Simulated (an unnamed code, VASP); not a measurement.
## Cross-check of Al32H (interstitial H in fcc Al, hop from a tetrahedral to the next octahedral site) between VASP and the unnamed code

One calculation is typed for both programs; each brings its own data sets. How far apart do they land? Of the first pair: The structure shown is the start of the unnamed-code relaxation below; VASP solves that cell, so the two are compared at the walk's first step.

Calculated with the unnamed code; plane waves, with VASP 6.6.1 beside it; PBE.

## (1) Starting point

The cell holds 33 atoms: 32 Al and 1 H. Cell: a = 8.072 Å, b = 8.072 Å, c = 8.072 Å, α = 90.0°, β = 90.0°, γ = 90.0°. It derives from Al (Al (Fm-3m)). Nearest the centre at fractional (0.375, 0.375, 0.375): H33 at 1.75 Å, Al8 at 1.75 Å, Al18 at 1.75 Å, Al11 at 1.75 Å, Al29 at 1.75 Å, Al3 at 3.35 Å, Al4 at 3.35 Å, Al2 at 3.35 Å.

## (2) the unnamed code: relaxation, PBE

The unnamed code runs on its default PAW (the set named soft_2) files.

The two programs are compared at the cell with which this relaxation starts, whose forces are those of its first step.

input.yaml reads:

```yaml
crystal:
  lattice:
    - [8.07244327, 0.0, 0.0]
    - [0.0, 8.07244327, 0.0]
    - [0.0, 0.0, 8.07244327]
  atoms:
    - { symbol: Al, position: [0.0, 0.0, 0.0] }
    - { symbol: Al, position: [0.0, 0.25, 0.25] }
    - { symbol: Al, position: [0.25, 0.0, 0.25] }
    - { symbol: Al, position: [0.25, 0.25, 0.0] }
    - { symbol: Al, position: [0.0, 0.0, 0.5] }
    - { symbol: Al, position: [0.0, 0.25, 0.75] }
    - { symbol: Al, position: [0.25, 0.0, 0.75] }
    - { symbol: Al, position: [0.25, 0.25, 0.5] }
    - { symbol: Al, position: [0.0, 0.5, 0.0] }
    - { symbol: Al, position: [0.0, 0.75, 0.25] }
    - { symbol: Al, position: [0.25, 0.5, 0.25] }
    - { symbol: Al, position: [0.25, 0.75, 0.0] }
    - { symbol: Al, position: [0.0, 0.5, 0.5] }
    - { symbol: Al, position: [0.0, 0.75, 0.75] }
    - { symbol: Al, position: [0.25, 0.5, 0.75] }
    - { symbol: Al, position: [0.25, 0.75, 0.5] }
    - { symbol: Al, position: [0.5, 0.0, 0.0] }
    - { symbol: Al, position: [0.5, 0.25, 0.25] }
    - { symbol: Al, position: [0.75, 0.0, 0.25] }
    - { symbol: Al, position: [0.75, 0.25, 0.0] }
    - { symbol: Al, position: [0.5, 0.0, 0.5] }
    - { symbol: Al, position: [0.5, 0.25, 0.75] }
    - { symbol: Al, position: [0.75, 0.0, 0.75] }
    - { symbol: Al, position: [0.75, 0.25, 0.5] }
    - { symbol: Al, position: [0.5, 0.5, 0.0] }
    - { symbol: Al, position: [0.5, 0.75, 0.25] }
    - { symbol: Al, position: [0.75, 0.5, 0.25] }
    - { symbol: Al, position: [0.75, 0.75, 0.0] }
    - { symbol: Al, position: [0.5, 0.5, 0.5] }
    - { symbol: Al, position: [0.5, 0.75, 0.75] }
    - { symbol: Al, position: [0.75, 0.5, 0.75] }
    - { symbol: Al, position: [0.75, 0.75, 0.5] }
    - { symbol: H, position: [0.25, 0.25, 0.25] }
basis:
  ecutwfc: 420
  xc_grid: 2
hamiltonian:
  xc: pbe
kpoints:
  mp_grid: { grid: [3, 3, 3] }
scf:
  occupations: { method: methfessel_paxton, width: 0.1 }
  max_iter: 120
relax:
  f_tol: 0.02
  max_steps: 80
  escape_saddle: false
output:
  forces: true
```

On the command line:

```sh
$ dft run input.yaml --threads 4 --pin off --max-ram 7536MiB --backend cpu --events-out ev --progress --plain --runs-dir out
```

Numbers of over 12 decimals in the logs are rounded to 6 here.

The log of the run:

```text
The last accepted step is kept in <dir> (removed where the run ends without a failure and the disk answers)
Engine: dft, aarch64-unknown-linux-gnu
Pseudopotentials: kind: paw
Pseudopotential: Al, paw, valence charge 3, recommended cutoff 420 eV (normal), Al.paw
Pseudopotential: H, paw, valence charge 1, recommended cutoff 420 eV (normal), H.paw
Functional definition: PBE
  parameter kappa = 0.804
  parameter beta = 0.066725
  exchange = pbe_x(kappa = kappa, mu = beta*pi^2/3)
  correlation = pbe_c(beta = beta)
Crystal: 33 atoms, lattice volume = 526.035 Å³
Basis set: ecut = 420 eV, 10251 PW (Γ), exchange–correlation on 108×108×108 points (8 copies of the dense FFT grid, shifted against one another)
Bands: 82, of which v1, the nominal top of the filled ones, is band 49 counted from 1 (48 counted from 0)
Symmetry: 48 space group operations
Space group: Pm-3m (ITA 221), of the structure as read, at distance tolerance 8.1e-5 Å
k-points: 4 of 27
Non-local potential: Al, projectors of the file, l = 0: 2, l = 1: 2, l = 2: 1
Non-local potential: H, projectors of the file, l = 0: 2, l = 1: 1
PAW form: soft (Blöchl's): semilocal exchange-correlation on the pseudo side does not see the compensation charge
PAW one-centre angular grid: Al, 110 points (default); XC on 64 Gauss nodes
PAW one-centre angular grid: H, 110 points (default); XC on 64 Gauss nodes
Initial density: superposition of atomic densities (neutral atoms: chi_scale 0, normalization atom), corrected by the library's trained network
Initial wavefunctions: pseudopotential atomic-orbital guess
Functional: x = pbe(κ = 0.804, μ = 0.219515), c = pbe(β = 0.066725)
SCF iter   1: F=—  HF=-17215.865736 eV  |F-HF|=—  |Δ(HF+E_count)|=         —  Δρ=9.09e-4  dr2=6.43e-3  ethr=1.77e-3  ⟨swp⟩=6.8  Hψ=1540  notcnv=0  defer=2
preconditioner: auto → Resta (q_TF=auto, 2.058 Å⁻¹)  ε∞=6.3  [insulator: Δε(μ)=0.261 eV  Ē_g=6.933 eV  σ=0.100 eV  W_gap=0.94  n_scr=80 (ndim 8)  ℏωp=15.9 eV  f_vac=0.000  D(μ)=6.32/eV (n_scr^D=26)  ε∞_Penn≈6.3]
SCF iter   2: F=—  HF=-17215.867160 eV  |F-HF|=—  |Δ(HF+E_count)|=   1.42e-3  S|Δr|=    0.00e0  Δρ=4.86e-4  dr2=1.68e-3  ethr=6.63e-6  ⟨swp⟩=2.0  Hψ=505  notcnv=0  defer=2
SCF iter   3: F=—  HF=-17215.867049 eV  |F-HF|=—  |Δ(HF+E_count)|=   1.11e-4  S|Δr|=    0.00e0  Δρ=8.33e-5  dr2=1.84e-4  ethr=1.73e-6  ⟨swp⟩=2.0  Hψ=425  notcnv=0  defer=2
SCF iter   4: F=-17215.867019 eV  HF=-17215.867022 eV  |F-HF|=3.42e-6  |Δ(HF+E_count)|=   2.69e-5  S|Δr|=    0.00e0  Δρ=3.53e-5  dr2=7.22e-6  ethr=1.03e-8  ⟨swp⟩=2.8  Hψ=895  notcnv=0
SCF 1 converged in 4 iterations: F = -17215.867019 eV  dr2 = 7.22e-6
  greatest PAW one-centre occupation: 0.453 electrons in one spin orbital (limit 2), on the Al atom at site 10 (counted from 0), in its partial waves of l = 0
relax step   1: F+E_penalty+E_count = -17215.86701859 eV  Δ(F+E_penalty+E_count) = +0.000e0 eV  max|allowed force component| = 3.869e-1 eV/Å  Δτ_max = 0.0000 Å  (4 SCF iters, dr2 threshold 1.00e-5 eV, accepted)
[...]
relax step   2: F+E_penalty+E_count = -17215.92055871 eV  Δ(F+E_penalty+E_count) = -5.354e-2 eV  max|allowed force component| = 2.980e-2 eV/Å  Δτ_max = 0.0503 Å  (5 SCF iters, dr2 threshold 9.36e-6 eV, accepted)
[...]
relax step   3: F+E_penalty+E_count = -17215.92148036 eV  Δ(F+E_penalty+E_count) = -9.216e-4 eV  max|allowed force component| = 2.719e-3 eV/Å  Δτ_max = 0.0045 Å  (5 SCF iters, accepted)
SCF converged after 5 iterations
Stability not checked: this state was not tested for a lower state beside it, because cold or Methfessel-Paxton smearing, or corrected tetrahedra, fill the levels in a way that the test cannot read (fill_not_monotonic; see scf.lower_state_search)
Free energy (F): -17215.921480 eV
Harris-Foulkes:  -17215.921480 eV  (|F-HF|=6.20e-9)
Internal energy: -17215.933940 eV  (E = F + TS)
E sigma→0 (E₀):  -17215.924595 eV
Entropy (-TS):   0.012460 eV (0.378 meV/atom)
Fermi energy:    7.832541 eV
--- Per-component energies (eV) ---
  E_band       = 342.723032
  E_kinetic    = 745.203325
  E_local      = 307.781657  (includes V_loc(G=0)·N_el)
  E_nonlocal   = 333.672593
  E_hartree    = 7.670233
  E_xc         = -1282.720011
  E_vxc        = -941.200764  (∫ρ·V_xc dr)
  E_paw        = -14955.623691  (= ΣΔE_a)
  E_vpaw       = -118.073205  (= ΣTr[D̂ρ^β])
  E_aug_tail   = -0.001158  (compensation charges beyond the density's cutoff)
  E_ewald      = -2371.916888
  E_smearing   = 0.012460  (= −TS)
  E_closure    = -0.000000  (closes the sum)
  Σ components = -17215.921480   (vs F -17215.921480, Δ=0.00e0)
--- Forces (eV/Å), atoms counted from 1 ---
  atom   1  Al     0.00128939     0.00128939     0.00128939
  atom   2  Al     0.00088609     0.00000000     0.00000000
  atom   3  Al    -0.00000000     0.00088609     0.00000000
  atom   4  Al    -0.00000000     0.00000000     0.00088609
  atom   5  Al     0.00128939     0.00128939    -0.00128939
  atom   6  Al    -0.00204731    -0.00000000     0.00000000
  atom   7  Al     0.00000000    -0.00204731     0.00000000
  atom   8  Al    -0.00000000     0.00000000    -0.00088609
  atom   9  Al     0.00128939    -0.00128939     0.00128939
  atom  10  Al    -0.00204731     0.00000000     0.00000000
  atom  11  Al     0.00000000    -0.00088609     0.00000000
  atom  12  Al    -0.00000000     0.00000000    -0.00204731
  atom  13  Al     0.00128939    -0.00128939    -0.00128939
  atom  14  Al    -0.00271932     0.00000000     0.00000000
  atom  15  Al    -0.00000000     0.00204731     0.00000000
  atom  16  Al    -0.00000000     0.00000000     0.00204731
  atom  17  Al    -0.00128939     0.00128939     0.00128939
  atom  18  Al    -0.00088609    -0.00000000    -0.00000000
  atom  19  Al    -0.00000000    -0.00204731     0.00000000
  atom  20  Al     0.00000000     0.00000000    -0.00204731
  atom  21  Al    -0.00128939     0.00128939    -0.00128939
  atom  22  Al     0.00204731     0.00000000     0.00000000
  atom  23  Al    -0.00000000    -0.00271932     0.00000000
  atom  24  Al     0.00000000     0.00000000     0.00204731
  atom  25  Al    -0.00128939    -0.00128939     0.00128939
  atom  26  Al     0.00204731     0.00000000     0.00000000
  atom  27  Al     0.00000000     0.00204731     0.00000000
  atom  28  Al     0.00000000     0.00000000    -0.00271932
  atom  29  Al    -0.00128939    -0.00128939    -0.00128939
  atom  30  Al     0.00271932    -0.00000000     0.00000000
  atom  31  Al     0.00000000     0.00271932     0.00000000
  atom  32  Al     0.00000000     0.00000000     0.00271932
  atom  33  H     -0.00000000     0.00000000     0.00000000
  max |Σ_I F_I| component: 9.29e-18 eV/Å
--- Relaxed structure (3 steps of the walk, 3 accepted, 0 SCFs on fresh bases) ---
  F+E_penalty+E_count = -17215.92148036 eV   max|allowed force component| = 2.719e-3 eV/Å
  atoms:
    - { symbol: Al, position: [0.000339424, 0.000339424, 0.000339424] }
    - { symbol: Al, position: [-0.00586372, 0.25, 0.25] }
    - { symbol: Al, position: [0.25, -0.00586372, 0.25] }
    - { symbol: Al, position: [0.25, 0.25, -0.00586372] }
    - { symbol: Al, position: [0.000339424, 0.000339424, 0.499661] }
    - { symbol: Al, position: [-0.00128515, 0.25, 0.75] }
    - { symbol: Al, position: [0.25, -0.00128515, 0.75] }
    - { symbol: Al, position: [0.25, 0.25, 0.505864] }
    - { symbol: Al, position: [0.000339424, 0.499661, 0.000339424] }
    - { symbol: Al, position: [-0.00128515, 0.75, 0.25] }
    - { symbol: Al, position: [0.25, 0.505864, 0.25] }
    - { symbol: Al, position: [0.25, 0.75, -0.00128515] }
    - { symbol: Al, position: [0.000339424, 0.499661, 0.499661] }
    - { symbol: Al, position: [-0.000818829, 0.75, 0.75] }
    - { symbol: Al, position: [0.25, 0.501285, 0.75] }
    - { symbol: Al, position: [0.25, 0.75, 0.501285] }
    - { symbol: Al, position: [0.499661, 0.000339424, 0.000339424] }
    - { symbol: Al, position: [0.505864, 0.25, 0.25] }
    - { symbol: Al, position: [0.75, -0.00128515, 0.25] }
    - { symbol: Al, position: [0.75, 0.25, -0.00128515] }
    - { symbol: Al, position: [0.499661, 0.000339424, 0.499661] }
    - { symbol: Al, position: [0.501285, 0.25, 0.75] }
    - { symbol: Al, position: [0.75, -0.000818829, 0.75] }
    - { symbol: Al, position: [0.75, 0.25, 0.501285] }
    - { symbol: Al, position: [0.499661, 0.499661, 0.000339424] }
    - { symbol: Al, position: [0.501285, 0.75, 0.25] }
    - { symbol: Al, position: [0.75, 0.501285, 0.25] }
    - { symbol: Al, position: [0.75, 0.75, -0.000818829] }
    - { symbol: Al, position: [0.499661, 0.499661, 0.499661] }
    - { symbol: Al, position: [0.500819, 0.75, 0.75] }
    - { symbol: Al, position: [0.75, 0.500819, 0.75] }
    - { symbol: Al, position: [0.75, 0.75, 0.500819] }
    - { symbol: H, position: [0.25, 0.25, 0.25] }
```

It took 12 s on 4 threads of Arm Neoverse N1, shared host; peak memory 1.3 GiB.

## (3) VASP: single point, PBE, start cell, pair 1

The same cell, functional, mesh and smearing now go to VASP, with its own data sets.

Lines of VASP's logs that name or quote its potential files are left out.

INCAR reads:

```
SYSTEM = Al32H
PREC = Accurate
ENCUT = 400
EDIFF = 1E-06
NELM = 120
ISMEAR = 1
SIGMA = 0.1
LREAL = Auto
ALGO = Normal
GGA = PE
NBANDS = 72
LORBIT = 11
LWAVE = .FALSE.
LCHARG = .FALSE.
ISIF = 2
LASPH = .TRUE.
GGA_COMPAT = .FALSE.
KPAR = 4
```

POSCAR reads:

```
Al32H
1.0
    8.0724432688      0.0000000000      0.0000000000
    0.0000000000      8.0724432688      0.0000000000
    0.0000000000      0.0000000000      8.0724432688
Al H
32 1
Direct
    1.0000000000      1.0000000000      1.0000000000
    1.0000000000      0.2500000226      0.2500000226
    0.2500000226      1.0000000000      0.2500000226
    0.2500000226      0.2500000226      1.0000000000
    1.0000000000      1.0000000000      0.5000000453
    1.0000000000      0.2500000226      0.7500000226
    0.2500000226      1.0000000000      0.7500000226
    0.2500000226      0.2500000226      0.5000000453
    1.0000000000      0.5000000453      1.0000000000
    1.0000000000      0.7500000226      0.2500000226
    0.2500000226      0.5000000453      0.2500000226
    0.2500000226      0.7500000226      1.0000000000
    1.0000000000      0.5000000453      0.5000000453
    1.0000000000      0.7500000226      0.7500000226
    0.2500000226      0.5000000453      0.7500000226
    0.2500000226      0.7500000226      0.5000000453
    0.5000000453      1.0000000000      1.0000000000
    0.5000000453      0.2500000226      0.2500000226
    0.7500000226      1.0000000000      0.2500000226
    0.7500000226      0.2500000226      1.0000000000
    0.5000000453      1.0000000000      0.5000000453
    0.5000000453      0.2500000226      0.7500000226
    0.7500000226      1.0000000000      0.7500000226
    0.7500000226      0.2500000226      0.5000000453
    0.5000000453      0.5000000453      1.0000000000
    0.5000000453      0.7500000226      0.2500000226
    0.7500000226      0.5000000453      0.2500000226
    0.7500000226      0.7500000226      1.0000000000
    0.5000000453      0.5000000453      0.5000000453
    0.5000000453      0.7500000226      0.7500000226
    0.7500000226      0.5000000453      0.7500000226
    0.7500000226      0.7500000226      0.5000000453
    0.2500000226      0.2500000226      0.2500000226
```

KPOINTS reads:

```
Automatic mesh
0
Gamma
3 3 3
0 0 0
```

The projector-augmented-wave data sets are Al and H (PBE family, release 64).

On the command line:

```sh
$ mpirun -np 4 vasp_std
```

The log of the run:

```text
[banner, memory and clock lines left out]
running    4 mpi-ranks, on    1 nodes
[...]
LDA part: xc-table for (Slater+PW92), standard interpolation
 POSCAR, INCAR and KPOINTS ok, starting setup
[...]
entering main loop
       N       E                     dE             d eps       ncg     rms          rms(c)
DAV:   1     0.971233584265E+02    0.97123E+02   -0.28459E+04   576   0.870E+02
DAV:   2    -0.112232330657E+03   -0.20936E+03   -0.19390E+03   672   0.129E+02
DAV:   3    -0.123894267672E+03   -0.11662E+02   -0.11153E+02   704   0.253E+01
DAV:   4    -0.124089153436E+03   -0.19489E+00   -0.19316E+00   656   0.357E+00
[...]
DAV:  13    -0.123168285639E+03   -0.12501E-05   -0.26371E-06   544   0.465E-03    0.685E-03
DAV:  14    -0.123168283637E+03    0.20020E-05   -0.19178E-07   360   0.147E-03    0.194E-03
DAV:  15    -0.123168283430E+03    0.20709E-06   -0.23741E-07   336   0.987E-04
   1 F= -.12316828E+03 E0= -.12317259E+03  d E =0.129296E-01
```

OUTCAR, selected parts (step 3):

```text
  Total        3.3115075      3.3115075      3.3115075      0.0000000     -0.0000000      0.0000000
  in kB       10.0860548     10.0860548     10.0860548      0.0000000     -0.0000000      0.0000000
  external PRESSURE =      10.0860548 kB  Pullay stress =       0.0000000 kB

 POSITION                                       TOTAL-FORCE (eV/Angst)
 -----------------------------------------------------------------------------------
      0.00000      0.00000      0.00000         0.007745      0.007745      0.007745
      0.00000      2.01811      2.01811        -0.384864      0.000000      0.000000
      2.01811      0.00000      2.01811         0.000000     -0.384864      0.000000
      2.01811      2.01811      0.00000         0.000000      0.000000     -0.384864
      0.00000      0.00000      4.03622         0.007745      0.007745     -0.007745
      0.00000      2.01811      6.05433        -0.009035      0.000000      0.000000
      2.01811      0.00000      6.05433         0.000000     -0.009035      0.000000
      2.01811      2.01811      4.03622         0.000000      0.000000      0.384864
      0.00000      4.03622      0.00000         0.007745     -0.007745      0.007745
      0.00000      6.05433      2.01811        -0.009035      0.000000      0.000000
      2.01811      4.03622      2.01811         0.000000      0.384864      0.000000
      2.01811      6.05433      0.00000         0.000000      0.000000     -0.009035
      0.00000      4.03622      4.03622         0.007745     -0.007745     -0.007745
      0.00000      6.05433      6.05433        -0.029574      0.000000      0.000000
[...]
-----------------------------------------------------------------------------------
    total drift:                                0.000000      0.000000      0.000000

  FREE ENERGIE OF THE ION-ELECTRON SYSTEM (eV)
  ---------------------------------------------------
  free  energy   TOTEN  =      -123.1682834304 eV

  energy  without entropy=     -123.1812130231  energy(sigma->0) =     -123.17259329

[... 3 further parts left out ...]
[key lines of the parts left out:]
E-fermi :   7.8981
```

The run ends at a pressure of 1.01 GPa, with forces up to 0.38 eV/Å.

## (4) Differences

Known differences besides the potentials themselves: the cutoff is 420 eV in the unnamed code and 400 eV in VASP (PREC = Accurate, projectors in real space). Total energies have different zeros and are not compared.

Forces on 7 of the 33 atoms, those with the largest forces and the largest differences (eV/Å; atoms numbered as in POSCAR):

| atom | unnamed code x, y, z | VASP x, y, z |
| --- | --- | --- |
| Al2 | -0.387, 0.000, 0.000 | -0.385, 0.000, 0.000 |
| Al3 | 0.000, -0.387, 0.000 | 0.000, -0.385, 0.000 |
| Al4 | 0.000, 0.000, -0.387 | 0.000, 0.000, -0.385 |
| Al8 | 0.000, 0.000, 0.387 | 0.000, 0.000, 0.385 |
| Al11 | 0.000, 0.387, 0.000 | 0.000, 0.385, 0.000 |
| Al18 | 0.387, 0.000, 0.000 | 0.385, 0.000, 0.000 |
| Al23 | 0.000, -0.029, 0.000 | 0.000, -0.030, 0.000 |

The forces differ by 0.5 meV/Å r.m.s., which is 0.6 % of the r.m.s. force of 0.095 eV/Å (both taken over all components).

## (5) the unnamed code: relaxation, PBE

This run makes the geometry at which the two programs are then compared.

The structure compared here is the end of the unnamed-code relaxation.

This is the run of step 2 again, met here at its other cell.

[end of part 1 of 2]

[Lines on the potential files, build, host, timing and source positions are cut from VASP's logs without a mark.]

[Logs are printed without paths, hosts, clocks, repeated set-up lines and the standing remarks that a program may print on its own settings, such as how far it seeks lower states.]

[Hosts, paths, dates, database ids (printed as entryN), source tags and the programs' standing remarks are cut or masked in the printed files.]

[VASP runs that did not converge can be left out without a line of their own.]
